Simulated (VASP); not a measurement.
# SrCuO3 (Pm-3m) in VASP: a series of runs, part 2 of 2

VASP 6.6.1. The steps go on from the part before.

## Step 3: Relaxation of cell and atoms, r2SCAN, target pressure 5 GPa, at which the enthalpy is minimised

The input, POSCAR:

```
SrCuO3
1.0
    3.8384010000      0.0000000000      0.0000000000
    0.0000000000      3.8384010000      0.0000000000
    0.0000000000      0.0000000000      3.8384010000
Sr Cu O
1 1 3
Direct
    0.5000000000      0.5000000000      0.5000000000
    0.0000000000      0.0000000000      0.0000000000
    0.5000000000      0.0000000000      0.0000000000
    0.0000000000      0.5000000000      0.0000000000
    0.0000000000      0.0000000000      0.5000000000
```

The input, INCAR.step1:

```
  ALGO = Normal
  EDIFF = 1E-4
  ENCUT = 600
  GGA = PE
  ISMEAR = 1
  LASPH = True
  LCHARG = False
  LREAL = False
  LWAVE = True
  NELM = 60
  PREC = Accurate
  SIGMA = 0.05
```

The input, INCAR.step2:

```
  ALGO = Normal
  EDIFF = 1E-6
  EDIFFG = -0.001
  ENCUT = 600
  IBRION = 2
  ISIF = 3
  ISMEAR = 1
  ISTART = 1
  LASPH = True
  LCHARG = False
  LMIXTAU = True
  LREAL = False
  LWAVE = False
  METAGGA = R2SCAN
  NELM = 60
  NSW = 60
  PREC = Accurate
  PSTRESS = 50.0
  SIGMA = 0.05
```

The input, KPOINTS:

```
k-points
0
Gamma
  5 5 5
```

Potentials or basis: VASP PAW PBE potentials, release 64 (Sr_sv, Cu, O).

Command:

```bash
$ cat potpaw_PBE.64/Sr_sv/POTCAR potpaw_PBE.64/Cu/POTCAR potpaw_PBE.64/O/POTCAR > POTCAR
$ cp INCAR.step1 INCAR
$ mpirun -np 1 vasp_std > vasp.out
$ cp INCAR.step2 INCAR
$ mpirun -np 1 vasp_std > vasp.out
```

Wall time 3.3 min (1 thread of Intel Xeon Platinum 8488C (Sapphire Rapids), shared host); peak memory 0.21 GiB.

Results (log left out):

```
Free energy                                                : -51.5101 eV
Relaxed volume                                             : 10.90 Å³/atom
Relaxed cell                                               : a = 3.791 Å, b = 3.791 Å, c = 3.791 Å, α = 90.00°, β = 90.00°, γ = 90.00°
Space group after relaxing (to 0.1 Å)                      : Pm-3m (No. 221)
Energy change on relaxing (the run minimises the enthalpy) : +5.2 meV/atom
Ionic steps                                                : 9
Pressure after relaxing                                    : 5.0 GPa
Band gap on the k mesh                                     : zero (an odd number of electrons rules out a gap without spin polarisation)
```

The path:
| step | energy change (eV) | largest force (eV/Å) | pressure (GPa) | volume (Å³) |
| --- | --- | --- | --- | --- |
| 1 | 0.0000 | 0.0000 | -0.89 | 56.55 |
| 2 | 0.0827 | 0.0000 | 9.47 | 53.22 |
| 3 | 0.0250 | 0.0000 | 4.93 | 54.51 |
| 4 | 0.0262 | 0.0000 | 5.04 | 54.47 |
| 5 | 0.0256 | 0.0000 | 4.98 | 54.49 |
| 6 | 0.0257 | 0.0000 | 5.17 | 54.49 |
| 7 | 0.0257 | 0.0000 | 4.92 | 54.49 |
| 8 | 0.0259 | 0.0000 | 5.10 | 54.48 |
| 9 | 0.0258 | 0.0000 | 4.99 | 54.49 |

Final structure:
```xyz
5
Lattice="3.7911 0.0000 0.0000 0.0000 3.7911 0.0000 0.0000 0.0000 3.7911" Properties=species:S:1:pos:R:3 pbc="T T T"
Sr    1.8956    1.8956    1.8956
Cu    0.0000    0.0000    3.7911
O     1.8956    0.0000    0.0000
O     0.0000    1.8956    0.0000
O     0.0000    0.0000    1.8956
```

Levels at points of the mesh, in eV from the Fermi level:
| k point | band 16 | band 17 | band 18 | band 19 | band 20 | band 21 | band 22 | band 23 |
| --- | --- | --- | --- | --- | --- | --- | --- | --- |
| (0.00, 0.00, 0.00) | -1.10 | -1.10 | -1.10 | -0.34 | -0.34 | -0.34 | 6.76 | 6.76 |

Caveat: the cell is relaxed towards a set pressure, so the run minimises the enthalpy, not the energy; the PAW data sets were made with another functional, which shifts forces and pressure a little; an odd number of electrons without spin polarisation forces a metal; a magnetic or distorted state may lie lower; semilocal functionals often make such compounds metallic where correlation or magnetic order opens a gap, which also shifts bond lengths. With open d or f shells a metallic result of r2SCAN can be an artefact of self-interaction; +U or a hybrid may open a gap.

## Step 4: Relaxation of cell and atoms, r2SCAN, target pressure 10 GPa, at which the enthalpy is minimised

POSCAR is that of step 3.

The input, INCAR.step1:

```
SYSTEM = SrCuO3
  PREC = Accurate
  ENCUT = 600
  ISMEAR = 1
  SIGMA = 0.05
  LREAL = .FALSE.
  LASPH = .TRUE.
  NELM = 80
  GGA = PE
  ALGO = Normal
  EDIFF = 1E-4
  LWAVE = .TRUE.
  LCHARG = .FALSE.
```

The input, INCAR.step2:

```
SYSTEM = SrCuO3
  PREC = Accurate
  ENCUT = 600
  EDIFF = 1E-7
  ISMEAR = 1
  SIGMA = 0.05
  LREAL = .FALSE.
  LASPH = .TRUE.
  NELM = 80
  ALGO = Normal
  ISIF = 3
  LWAVE = .FALSE.
  LCHARG = .FALSE.
  METAGGA = R2SCAN
  LMIXTAU = .TRUE.
  IBRION = 2
  NSW = 60
  EDIFFG = -0.001
  PSTRESS = 100.0
  ISTART = 1
```

The input, KPOINTS:

```
Automatic mesh
0
G
  5 5 5
  0 0 0
```

Command:

```bash
$ cat potpaw_PBE.64/Sr_sv/POTCAR potpaw_PBE.64/Cu/POTCAR potpaw_PBE.64/O/POTCAR > POTCAR
$ cp INCAR.step1 INCAR
$ mpirun -np 1 vasp_std > vasp.out
$ cp INCAR.step2 INCAR
$ mpirun -np 1 vasp_std > vasp.out
```

Wall time 3.6 min (1 thread of Intel Xeon Platinum 8488C (Sapphire Rapids), shared host); peak memory 0.21 GiB.

Results (log left out):

| Item | Value |
| --- | --- |
| Free energy | -51.4438 eV |
| Relaxed volume | 10.61 Å³/atom |
| Relaxed cell | a = 3.758 Å, b = 3.758 Å, c = 3.758 Å, α = 90.00°, β = 90.00°, γ = 90.00° |
| Space group after relaxing (to 0.1 Å) | Pm-3m (No. 221) |
| Energy change on relaxing (the run minimises the enthalpy) | +18.4 meV/atom |
| Ionic steps | 7 |
| Pressure after relaxing | 10.0 GPa |
| Band gap on the k mesh | zero (an odd number of electrons rules out a gap without spin polarisation) |

Step by step:
```
step  energy change (eV)  largest force (eV/Å)  pressure (GPa)  volume (Å³)
   1              0.0000                0.0000           -0.84        56.55
   2              0.3345                0.0000           20.94        50.52
   3              0.0907                0.0000            9.91        53.09
   4              0.0950                0.0000           10.16        53.02
   5              0.0902                0.0000            9.87        53.09
   6              0.0917                0.0000            9.98        53.07
   7              0.0921                0.0000           10.01        53.06
```

Final structure:
```yaml
crystal:
  lattice:
    - [3.75780, 0.00000, 0.00000]
    - [0.00000, 3.75780, 0.00000]
    - [0.00000, 0.00000, 3.75780]
  atoms:
    - { symbol: Sr, position: [0.50000, 0.50000, 0.50000] }
    - { symbol: Cu, position: [0.00000, 0.00000, 0.00000] }
    - { symbol: O, position: [0.50000, 0.00000, 0.00000] }
    - { symbol: O, position: [0.00000, 0.50000, 0.00000] }
    - { symbol: O, position: [0.00000, 0.00000, 0.50000] }
```

Levels at points of the mesh, in eV from the Fermi level:
| k point | band 17 | band 18 | band 19 | band 20 | band 21 | band 22 | band 23 |
| --- | --- | --- | --- | --- | --- | --- | --- |
| (0.00, 0.00, 0.00) | -1.14 | -1.14 | -0.34 | -0.34 | -0.34 | 6.79 | 6.79 |

Caveat: the cell is relaxed towards a set pressure, so the run minimises the enthalpy, not the energy; the PAW data sets were made with another functional, which shifts forces and pressure a little; an odd number of electrons without spin polarisation forces a metal; a magnetic or distorted state may lie lower; semilocal functionals often make such compounds metallic where correlation or magnetic order opens a gap, which also shifts bond lengths. With open d or f shells a metallic result of r2SCAN can be an artefact of self-interaction; +U or a hybrid may open a gap.

## Step 5: Relaxation of cell and atoms, r2SCAN, target pressure 20 GPa, at which the enthalpy is minimised

POSCAR is that of step 4.

The input, INCAR.step1:

```
SYSTEM = SrCuO3
PREC = Accurate
ENCUT = 600
ISMEAR = 1
SIGMA = 0.05
LREAL = .False.
LASPH = .True.
NELM = 100
GGA = PE
ALGO = Normal
EDIFF = 1E-4
LWAVE = .True.
LCHARG = .False.
```

The input, INCAR.step2:

```
SYSTEM = SrCuO3
PREC = Accurate
ENCUT = 600
EDIFF = 1E-6
ISMEAR = 1
SIGMA = 0.05
LREAL = .False.
LASPH = .True.
NELM = 100
ALGO = Normal
ISIF = 3
LWAVE = .False.
LCHARG = .False.
METAGGA = R2SCAN
LMIXTAU = .True.
IBRION = 2
NSW = 60
EDIFFG = -0.001
PSTRESS = 200.0
ISTART = 1
```

The input, KPOINTS:

```
Automatic mesh
0
Gamma
  5 5 5
  0 0 0
```

Command:

```bash
$ cat potpaw_PBE.64/Sr_sv/POTCAR potpaw_PBE.64/Cu/POTCAR potpaw_PBE.64/O/POTCAR > POTCAR
$ cp INCAR.step1 INCAR
$ mpirun -np 1 vasp_std > vasp.out
$ cp INCAR.step2 INCAR
$ mpirun -np 1 vasp_std > vasp.out
```

It took 5.6 min on 1 thread of Intel Xeon Platinum 8488C (Sapphire Rapids), shared host; peak memory 0.22 GiB.

Results (log left out):

* Free energy: -51.2246 eV
* Relaxed volume: 10.14 Å³/atom
* Relaxed cell: a = 3.701 Å, b = 3.701 Å, c = 3.701 Å, α = 90.00°, β = 90.00°, γ = 90.00°
* Space group after relaxing (to 0.1 Å): Pm-3m (No. 221)
* Energy change on relaxing (the run minimises the enthalpy): +62.2 meV/atom
* Ionic steps: 16
* Pressure after relaxing: 20.0 GPa
* Band gap on the k mesh: zero (an odd number of electrons rules out a gap without spin polarisation)

The path:
```
step  energy change (eV)  largest force (eV/Å)  pressure (GPa)  volume (Å³)
   1              0.0000                0.0000           -0.89        56.55
   2              1.5105                0.0000           54.60        45.32
   3              0.2944                0.0000           19.40        50.83
   4              0.3079                0.0000           19.92        50.72
   5              0.3221                0.0000           20.45        50.61
   6              0.2985                0.0000           19.61        50.80
   7              0.3093                0.0000           19.97        50.71
   8              0.3099                0.0000           20.02        50.71
   9              0.3097                0.0000           19.83        50.71
  10              0.3179                0.0000           20.29        50.64
  11              0.3127                0.0000           20.12        50.69
  12              0.3114                0.0000           20.02        50.70
  13              0.3112                0.0000           19.92        50.70
  14              0.3114                0.0000           20.09        50.70
  15              0.3113                0.0000           20.05        50.70
  16              0.3112                0.0000           20.00        50.70
```

Final structure:
```cif
data_structure
_symmetry_space_group_name_H-M 'P 1'
_symmetry_Int_Tables_number 1
_cell_length_a 3.7011
_cell_length_b 3.7011
_cell_length_c 3.7011
_cell_angle_alpha 90.000
_cell_angle_beta 90.000
_cell_angle_gamma 90.000
_cell_volume 50.70
loop_
_atom_site_label
_atom_site_type_symbol
_atom_site_fract_x
_atom_site_fract_y
_atom_site_fract_z
_atom_site_occupancy
Sr1 Sr 0.50000 0.50000 0.50000 1
Cu1 Cu 0.00000 0.00000 0.00000 1
O1 O 0.50000 0.00000 0.00000 1
O2 O 0.00000 0.50000 0.00000 1
O3 O 0.00000 0.00000 0.50000 1
```

Levels at points of the mesh, in eV from the Fermi level:
```tsv
k point	band 17	band 18	band 19	band 20	band 21	band 22	band 23
(0.00, 0.00, 0.00)	-1.22	-1.22	-0.33	-0.33	-0.33	6.85	6.85
```

Caveat: the cell is relaxed towards a set pressure, so the run minimises the enthalpy, not the energy; the PAW data sets were made with another functional, which shifts forces and pressure a little; an odd number of electrons without spin polarisation forces a metal; a magnetic or distorted state may lie lower; semilocal functionals often make such compounds metallic where correlation or magnetic order opens a gap, which also shifts bond lengths. With open d or f shells a metallic result of r2SCAN can be an artefact of self-interaction; +U or a hybrid may open a gap.

## Step 6: The runs side by side

```csv
cell,gap on the mesh (eV),pressure (GPa)
relaxed,none,0.0
relaxed to 5 GPa,none,5.0
relaxed to 10 GPa,none,10.0
relaxed to 20 GPa,none,20.0
```

Alike in all rows: task relaxation of cell and atoms; level r2SCAN; potentials or basis VASP PAW PBE potentials, release 64 (Sr_sv, Cu, O); no spin polarisation; k mesh 5 × 5 × 5; cutoff (eV) 600; smearing methfessel-paxton 0.05 eV.

Caveats: the PAW data sets were made with another functional, which shifts forces and pressure a little; an odd number of electrons without spin polarisation forces a metal; a magnetic or distorted state may lie lower; semilocal functionals often make such compounds metallic where correlation or magnetic order opens a gap, which also shifts bond lengths; the cell is relaxed towards a set pressure, so the run minimises the enthalpy, not the energy (at least some runs).

Absolute energies hang on the potentials; compare differences alone.
